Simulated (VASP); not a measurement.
Wanted: the native input for a VASP 6.6.1 run.

```yaml
Task: single point
Functional: PBEsol
Potentials_or_basis: VASP PAW PBE potentials, release 64 (La, As)
Cutoff: 520 eV
k_mesh: 7 × 7 × 7
Occupations: gaussian, width 0.15 eV
Spin: no spin polarisation
Dipole_correction: no
Further_INCAR_settings: ALGO = Normal; EDIFF = 1e-07; NBANDS = 15
```

The structure of LaAs lies in POSCAR:

```
LaAs
1.0
    0.0000000000      3.0755000000      3.0755000000
    3.0755000000      0.0000000000      3.0755000000
    3.0755000000      3.0755000000      0.0000000000
La As
1 1
Direct
    0.5000000000      0.5000000000      0.5000000000
    0.0000000000      0.0000000000      0.0000000000
```

One way to write it, as run:

INCAR

```
SYSTEM = LaAs
PREC = Accurate ; ENCUT = 520
EDIFF = 1E-7 ; ISMEAR = 0
SIGMA = 0.15 ; LREAL = .FALSE.
LASPH = .TRUE. ; NELM = 100
ALGO = Normal ; ISIF = 2
LWAVE = .FALSE. ; LCHARG = .TRUE.
GGA = PS ; LELF = .TRUE.
LVHAR = .TRUE. ; NBANDS = 15
```

KPOINTS

```
Automatic mesh
0
G
  7 7 7
  0 0 0
```

Potentials or basis: VASP PAW PBE potentials, release 64 (La, As).

Command:

```bash
$ cat potpaw_PBE.64/La/POTCAR potpaw_PBE.64/As/POTCAR > POTCAR
$ mpirun -np 1 vasp_std > vasp.out
```

It gave:

```yaml
Pressure: -1.3 GPa
Band_gap_on_the_k_mesh: none (metal or under the smearing width)
```

Caveat: the PAW data sets were made with another functional, which shifts forces and pressure a little.

Wall time 24 s on 1 thread of AMD EPYC 7R13 Processor (Zen 3), on a shared host, peak memory 0.16 GiB.
